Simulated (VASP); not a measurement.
# SrTiO3 (Pm-3m) in VASP: single point with HSE06

Aim: the single point of SrTiO3 with HSE06.

Everything below comes from runs of VASP 6.6.1. Logs are shortened: lines on timing, memory, paths and dates and some standing lists are left out, and cuts for length are marked.

## Step 1: The cell of the first run

Symmetry: Pm-3m, No. 221, cubic system. Conventional cell: a = 3.905 Å, b = 3.905 Å, c = 3.905 Å, α = 90.00°, β = 90.00°, γ = 90.00°. Sr (site symmetry m-3m) has 12 O at 2.76 Å and 8 Ti at 3.38 Å within 3.6 Å. Ti (site symmetry m-3m) has 6 O at 1.95 Å within 2.6 Å. Within 2.6 Å of O (site symmetry 4/mmm) lie 2 Ti at 1.95 Å.

## Step 2: Single point, HSE06

File POSCAR:

```
SrTiO3
1.0
    3.9052800000      0.0000000000      0.0000000000
    0.0000000000      3.9052800000      0.0000000000
    0.0000000000      0.0000000000      3.9052800000
Sr Ti O
1 1 3
Direct
    0.5000000000      0.5000000000      0.5000000000
    0.0000000000      0.0000000000      0.0000000000
    0.5000000000      0.0000000000      0.0000000000
    0.0000000000      0.5000000000      0.0000000000
    0.0000000000      0.0000000000      0.5000000000
```

File INCAR.step1:

```
SYSTEM = SrTiO3
PREC = Accurate
ENCUT = 520
EDIFF = 1E-5
ISMEAR = 0
SIGMA = 0.01
LREAL = .FALSE.
LASPH = .TRUE.
NELM = 80
ALGO = Normal
ISIF = 2
LWAVE = .TRUE.
NBANDS = 28
GGA = PE
LUSENCCL = .FALSE.
```

File INCAR.step2:

```
SYSTEM = SrTiO3
PREC = Accurate
ENCUT = 520
EDIFF = 1E-6
ISMEAR = 0
SIGMA = 0.01
LREAL = .FALSE.
LASPH = .TRUE.
NELM = 80
ALGO = Normal
ISIF = 2
LWAVE = .FALSE.
LCHARG = .TRUE.
GGA = PE
LHFCALC = .TRUE.
HFSCREEN = 0.2079
PRECFOCK = Fast
LELF = .TRUE.
LVHAR = .TRUE.
NBANDS = 28
ISTART = 1
LUSENCCL = .FALSE.
```

File KPOINTS:

```
Automatic mesh
0
G
  4 4 4
  0 0 0
```

Potentials or basis: VASP PAW PBE potentials, release 64 (Sr_sv, Ti_sv, O).

The run is started by

```
cat potpaw_PBE.64/Sr_sv/POTCAR potpaw_PBE.64/Ti_sv/POTCAR potpaw_PBE.64/O/POTCAR > POTCAR
cp INCAR.step1 INCAR
mpirun -np 1 vasp_std > vasp.out
cp INCAR.step2 INCAR
mpirun -np 1 vasp_std > vasp.out
```

OUTCAR:

```text
SYSTEM = SrTiO3
   PREC = Accurate
   ENCUT = 520
   EDIFF = 1E-6
   ISMEAR = 0
   LREAL = .FALSE.
   LASPH = .TRUE.
   NELM = 80
   ISIF = 2
   GGA = PE
   LHFCALC = .TRUE.
   HFSCREEN = 0.2079
   PRECFOCK = Fast
   ISTART = 1

 ion  position               nearest neighbor table
   1  0.500  0.500  0.500-   3 2.76   4 2.76   5 2.76   3 2.76   4 2.76   3 2.76   5 2.76   3 2.76
                             4 2.76   5 2.76   4 2.76   5 2.76   2 3.38   2 3.38   2 3.38   2 3.38
   2  0.000  0.000  0.000-   3 1.95   4 1.95   5 1.95   5 1.95   4 1.95   3 1.95   1 3.38   1 3.38
                             1 3.38   1 3.38   1 3.38   1 3.38   1 3.38   1 3.38
   3  0.500  0.000  0.000-   2 1.95   2 1.95   1 2.76   1 2.76   1 2.76   1 2.76
   4  0.000  0.500  0.000-   2 1.95   2 1.95   1 2.76   1 2.76   1 2.76   1 2.76
   5  0.000  0.000  0.500-   2 1.95   2 1.95   1 2.76   1 2.76   1 2.76   1 2.76

  LATTYP: Found a simple cubic cell.
 ALAT       =     3.9052800000

  Lattice vectors:

 A1 = (   3.9052800000,   0.0000000000,   0.0000000000)
 A2 = (   0.0000000000,   3.9052800000,   0.0000000000)
 A3 = (   0.0000000000,   0.0000000000,   3.9052800000)

Analysis of symmetry for initial positions (statically):
=====================================================================
 Subroutine PRICEL returns:
 Original cell was already a primitive cell.

 Routine SETGRP: Setting up the symmetry group for a
 simple cubic supercell.

 Subroutine GETGRP returns: Found 48 space group operations
 (whereof 48 operations were pure point group operations)
 out of a pool of 48 trial point group operations.

The static configuration has the point symmetry O_h .

Analysis of symmetry for dynamics (positions and initial velocities):
=====================================================================
 Subroutine PRICEL returns:
 Original cell was already a primitive cell.

 Routine SETGRP: Setting up the symmetry group for a
 simple cubic supercell.

 Subroutine GETGRP returns: Found 48 space group operations
 (whereof 48 operations were pure point group operations)
 out of a pool of 48 trial point group operations.

The dynamic configuration has the point symmetry O_h .

 Subroutine INISYM returns: Found 48 space group operations
 (whereof 48 operations are pure point group operations),
 and found     1 'primitive' translations

----------------------------------------------------------------------------------------

                                     Primitive cell

  volume of cell :      59.5603

  direct lattice vectors                    reciprocal lattice vectors
     3.905280000  0.000000000  0.000000000     0.256063586  0.000000000  0.000000000
     0.000000000  3.905280000  0.000000000     0.000000000  0.256063586  0.000000000
     0.000000000  0.000000000  3.905280000     0.000000000  0.000000000  0.256063586

  length of vectors
     3.905280000  3.905280000  3.905280000     0.256063586  0.256063586  0.256063586

  position of ions in fractional coordinates (direct lattice)
     0.500000000  0.500000000  0.500000000
     0.000000000  0.000000000  0.000000000
     0.500000000  0.000000000  0.000000000
     0.000000000  0.500000000  0.000000000
     0.000000000  0.000000000  0.500000000

  ion indices of the primitive-cell ions
   primitive index   ion index
                 1           1
                 2           2
                 3           3
                 4           4
                 5           5

----------------------------------------------------------------------------------------

 KPOINTS: Automatic mesh

Automatic generation of k-mesh.
 Grid dimensions read from file:
 generate k-points for:    4    4    4

 Generating k-lattice:

  Cartesian coordinates                     Fractional coordinates (reciprocal lattice)
     0.064015896  0.000000000  0.000000000     0.250000000  0.000000000  0.000000000
     0.000000000  0.064015896  0.000000000     0.000000000  0.250000000  0.000000000
     0.000000000  0.000000000  0.064015896     0.000000000  0.000000000  0.250000000

  Length of vectors
     0.064015896  0.064015896  0.064015896

  Shift w.r.t. Gamma in fractional coordinates (k-lattice)
     0.000000000  0.000000000  0.000000000

 Subroutine IBZKPT returns following result:
 ===========================================

 Found     10 irreducible k-points:

 Following reciprocal coordinates:
            Coordinates               Weight
  0.000000  0.000000  0.000000      1.000000
  0.250000  0.000000  0.000000      6.000000
  0.500000  0.000000  0.000000      3.000000
  0.250000  0.250000  0.000000     12.000000
  0.500000  0.250000  0.000000     12.000000
  0.500000  0.500000  0.000000      3.000000
  0.250000  0.250000  0.250000      8.000000
  0.500000  0.250000  0.250000     12.000000
  0.500000  0.500000  0.250000      6.000000
  0.500000  0.500000  0.500000      1.000000
   k-points           NKPTS =     10   k-points in BZ     NKDIM =     64   number of bands    NBANDS=     28
   number of dos      NEDOS =    301   number of ions     NIONS =      5
   total plane-waves  NPLWV =  27000
   dimension x,y,z NGX =    30 NGY =   30 NGZ =   30
   dimension x,y,z NGXF=    60 NGYF=   60 NGZF=   60
   ions per type =               1   1   3
   NGX,Y,Z   is equivalent  to a cutoff of  12.77, 12.77, 12.77 a.u.
   NGXF,Y,Z  is equivalent  to a cutoff of  25.54, 25.54, 25.54 a.u.
 SYSTEM =  SrTiO3
   PREC   = accura    normal or accurate (medium, high low for compatibility)
   ISTART =      1    job   : 0-new  1-cont  2-samecut
   ICHARG =      0    charge: 1-file 2-atom 10-const
   ISPIN  =      1    spin polarized calculation?
   LNONCOLLINEAR =      F non collinear calculations
   LSORBIT =      F    spin-orbit coupling
   LASPH  =      T    aspherical Exc in radial PAW
   ENCUT  =  520.0 eV  38.22 Ry    6.18 a.u.   7.26  7.26  7.26*2*pi/ulx,y,z
   NELM   =     80;   NELMIN=  2; NELMDL=  0     # of ELM steps
   EDIFF  = 0.1E-05   stopping-criterion for ELM
   LREAL  =      F    real-space projection
   EDIFFG = 0.1E-04   stopping-criterion for IOM
   NSW    =      0    number of steps for IOM
   IBRION =     -1    ionic relax: 0-MD 1-quasi-New 2-CG
   NFREE  =      0    steps in history (QN), initial steepest desc. (CG)
   ISIF   =      2    stress and relaxation
   ISYM   =      3    0-nonsym 1-usesym 2-fastsym
   POTIM  = 0.5000    time-step for ionic-motion
   TEBEG  =    0.0;   TEEND  =   0.0 temperature during run
   PSTRESS=    0.0 pullay stress
   NELECT =      40.0000    total number of electrons
   NUPDOWN=      -1.0000    fix difference up-down
   EMIN   =  10.00;   EMAX   =-10.00  energy-range for DOS
   EFERMI =   0.00;   METHOD = LEGACY
   ISMEAR =     0;   SIGMA  =   0.01  broadening in eV -4-tet -1-fermi 0-gaus
   EFERMI_NEDOS =   21; number of points for ismear=-14 and -15
   IALGO  =     38    algorithm
   IMIX   =      1    mixing-type and parameters
     AMIX     =   0.40;   BMIX     =  1.00
     AMIX_MAG =   1.60;   BMIX_MAG =  1.00
  volume/ion in A,a.u.               =      11.91        80.39
  Fermi-wavevector in a.u.,A,eV,Ry     =   1.433648  2.709203 27.964703  2.055348
  Thomas-Fermi vector in A             =   2.553143
   LORBIT       =      0    0 simple, 1 ext, 2 COOP (PROOUT), +10 PAW based schemes
   GGA     = PE    functional components
   LHFCALC =     T    Hartree Fock is set to
   PRECFOCK=fast      Normal, Fast or Accurate (Low or Medium for compatibility)
   ENCUT4O =  -1.0   cutoff for four orbital integrals eV
   NKREDX  =     1    reduce k-point grid by
   NKREDY  =     1    reduce k-point grid by
   NKREDZ  =     1    reduce k-point grid by
   AEXX    =    0.2500 exact exchange contribution
   HFSCREEN=    0.2079 screening length (either q_TF or 0.3 A-1)
   HFSCREENC=   0.2079 screening length for correlation (either q_TF or 0.3 A-1)
   ENCUTFOCK=  -1.0 apply spherical cutoff to Coloumb kernel
   IVDW    =     0    specifies the selected vdW correction
   LEPSILON=     F    determine dielectric tensor
   LRPA    =     F    only Hartree local field effects (RPA)
 non-spin polarized calculation
 Gauss-broadening in eV      SIGMA  =   0.01
  energy-cutoff  :      520.00
  volume of cell :       59.56
 maximum number of plane-waves:      1628
 NGX is ok and might be reduce to    30
  NGX = 16; NGY = 16; NGZ = 16

 number of electron      40.0000005 magnetization

 Free energy of the ion-electron system (eV)
  ---------------------------------------------------
  ext. energy  EPLUGINS =         0.00000000
  ---------------------------------------------------
  free energy    TOTEN  =       -48.61421228 eV

  energy without entropy =      -48.61421228  energy(sigma->0) =      -48.61421228

 E-fermi :   3.2743     XC(G=0):  -9.2527

 val. band max:        3.1442758469   @ k =   0.5000   0.5000   0.5000
 cond. band min:       6.4323479727   @ k =   0.0000   0.0000   0.0000
 fundamental gap:      3.2880721258
 Fermi energy:         3.2742629268

 k-point     1 :       0.0000    0.0000    0.0000
  band No.  band energies     occupation
      1     -57.6976      2.00000
      2     -32.2798      2.00000
      3     -32.2798      2.00000
      4     -32.2798      2.00000
      5     -31.5403      2.00000
      6     -15.9755      2.00000
[... 20 lines left out ...]
     27      10.1700      0.00000
     28      10.9779      0.00000

 k-point     2 :       0.2500    0.0000    0.0000
  band No.  band energies     occupation
      1     -57.6969      2.00000
      2     -32.3251      2.00000
      3     -32.2774      2.00000
      4     -32.2774      2.00000
      5     -31.5181      2.00000
      6     -15.9865      2.00000
[... 20 lines left out ...]
     27      11.1597      0.00000
     28      12.4206      0.00000

 k-point     3 :       0.5000    0.0000    0.0000
  band No.  band energies     occupation
      1     -57.6962      2.00000
      2     -32.3689      2.00000
      3     -32.2751      2.00000
      4     -32.2751      2.00000
      5     -31.4972      2.00000
      6     -16.0916      2.00000
[... 182 lines left out ...]
      3     -32.3459      2.00000
      4     -32.3068      2.00000
      5     -31.4834      2.00000
      6     -14.9220      2.00000
[... 20 lines left out ...]
     27      12.9816      0.00000
     28      13.3958      0.00000

 k-point    10 :       0.5000    0.5000    0.5000
  band No.  band energies     occupation
      1     -57.6933      2.00000
      2     -32.3431      2.00000
      3     -32.3431      2.00000
      4     -32.3431      2.00000
      5     -31.4733      2.00000
      6     -14.5262      2.00000
[... 20 lines left out ...]
     27      13.3944      0.00000
     28      13.3944      0.00000

------------------------ aborting loop because EDIFF is reached ----------------------------------------

  FORCE on cell =-STRESS in cart. coord.  units (eV):
  Direction    XX          YY          ZZ          XY          YZ          ZX
  --------------------------------------------------------------------------------------
  -------------------------------------------------------------------------------------
  Total       -0.3295831     -0.3295831     -0.3295831      0.0000000      0.0000000      0.0000000
  in kB       -8.8658223     -8.8658223     -8.8658223      0.0000000      0.0000000      0.0000000
  external PRESSURE =      -8.8658223 kB  Pullay stress =       0.0000000 kB

 VOLUME and BASIS-vectors are now :
 -----------------------------------------------------------------------------
  energy-cutoff  :      520.00
  volume of cell :       59.56
      direct lattice vectors                 reciprocal lattice vectors
     3.905280000  0.000000000  0.000000000     0.256063586  0.000000000  0.000000000
     0.000000000  3.905280000  0.000000000     0.000000000  0.256063586  0.000000000
     0.000000000  0.000000000  3.905280000     0.000000000  0.000000000  0.256063586

 POSITION                                       TOTAL-FORCE (eV/Angst)
 -----------------------------------------------------------------------------------
      1.95264      1.95264      1.95264         0.000000      0.000000      0.000000
      0.00000      0.00000      0.00000         0.000000      0.000000      0.000000
      1.95264      0.00000      0.00000         0.000000      0.000000      0.000000
      0.00000      1.95264      0.00000         0.000000      0.000000      0.000000
      0.00000      0.00000      1.95264         0.000000      0.000000      0.000000
 -----------------------------------------------------------------------------------
    total drift:                               -0.000006     -0.000002     -0.000001

  FREE ENERGIE OF THE ION-ELECTRON SYSTEM (eV)
  ---------------------------------------------------
  free  energy   TOTEN  =       -48.6142122834 eV

  energy  without entropy=      -48.6142122834  energy(sigma->0) =      -48.61421228
```

Wall time 5.1 min (1 × NVIDIA H100 80GB with 1 thread of AMD EPYC 7R13 (Zen 3), shared host); peak memory 1.3 GiB.

Results:

* Free energy: -48.6142 eV
* Pressure: -0.9 GPa
* Band gap on the k mesh: 3.29 eV (least direct gap 3.67 eV)

Levels at points of the mesh, in eV from the valence-band top:
```
           k point  band 18  band 19  band 20  band 21  band 22  band 23
(0.00, 0.00, 0.00)    -0.38    -0.38    -0.38     3.29     3.29     3.29
(0.50, 0.00, 0.00)    -2.08    -0.80    -0.80     3.48     5.41     5.41
(0.50, 0.50, 0.00)    -1.71    -1.71    -0.09     5.42     5.42     5.99
(0.50, 0.50, 0.50)     0.00     0.00     0.00     6.22     6.22     6.22
```

Caveat: the PAW data sets were made with another functional, which shifts forces and pressure a little. A k mesh can miss the band edges.
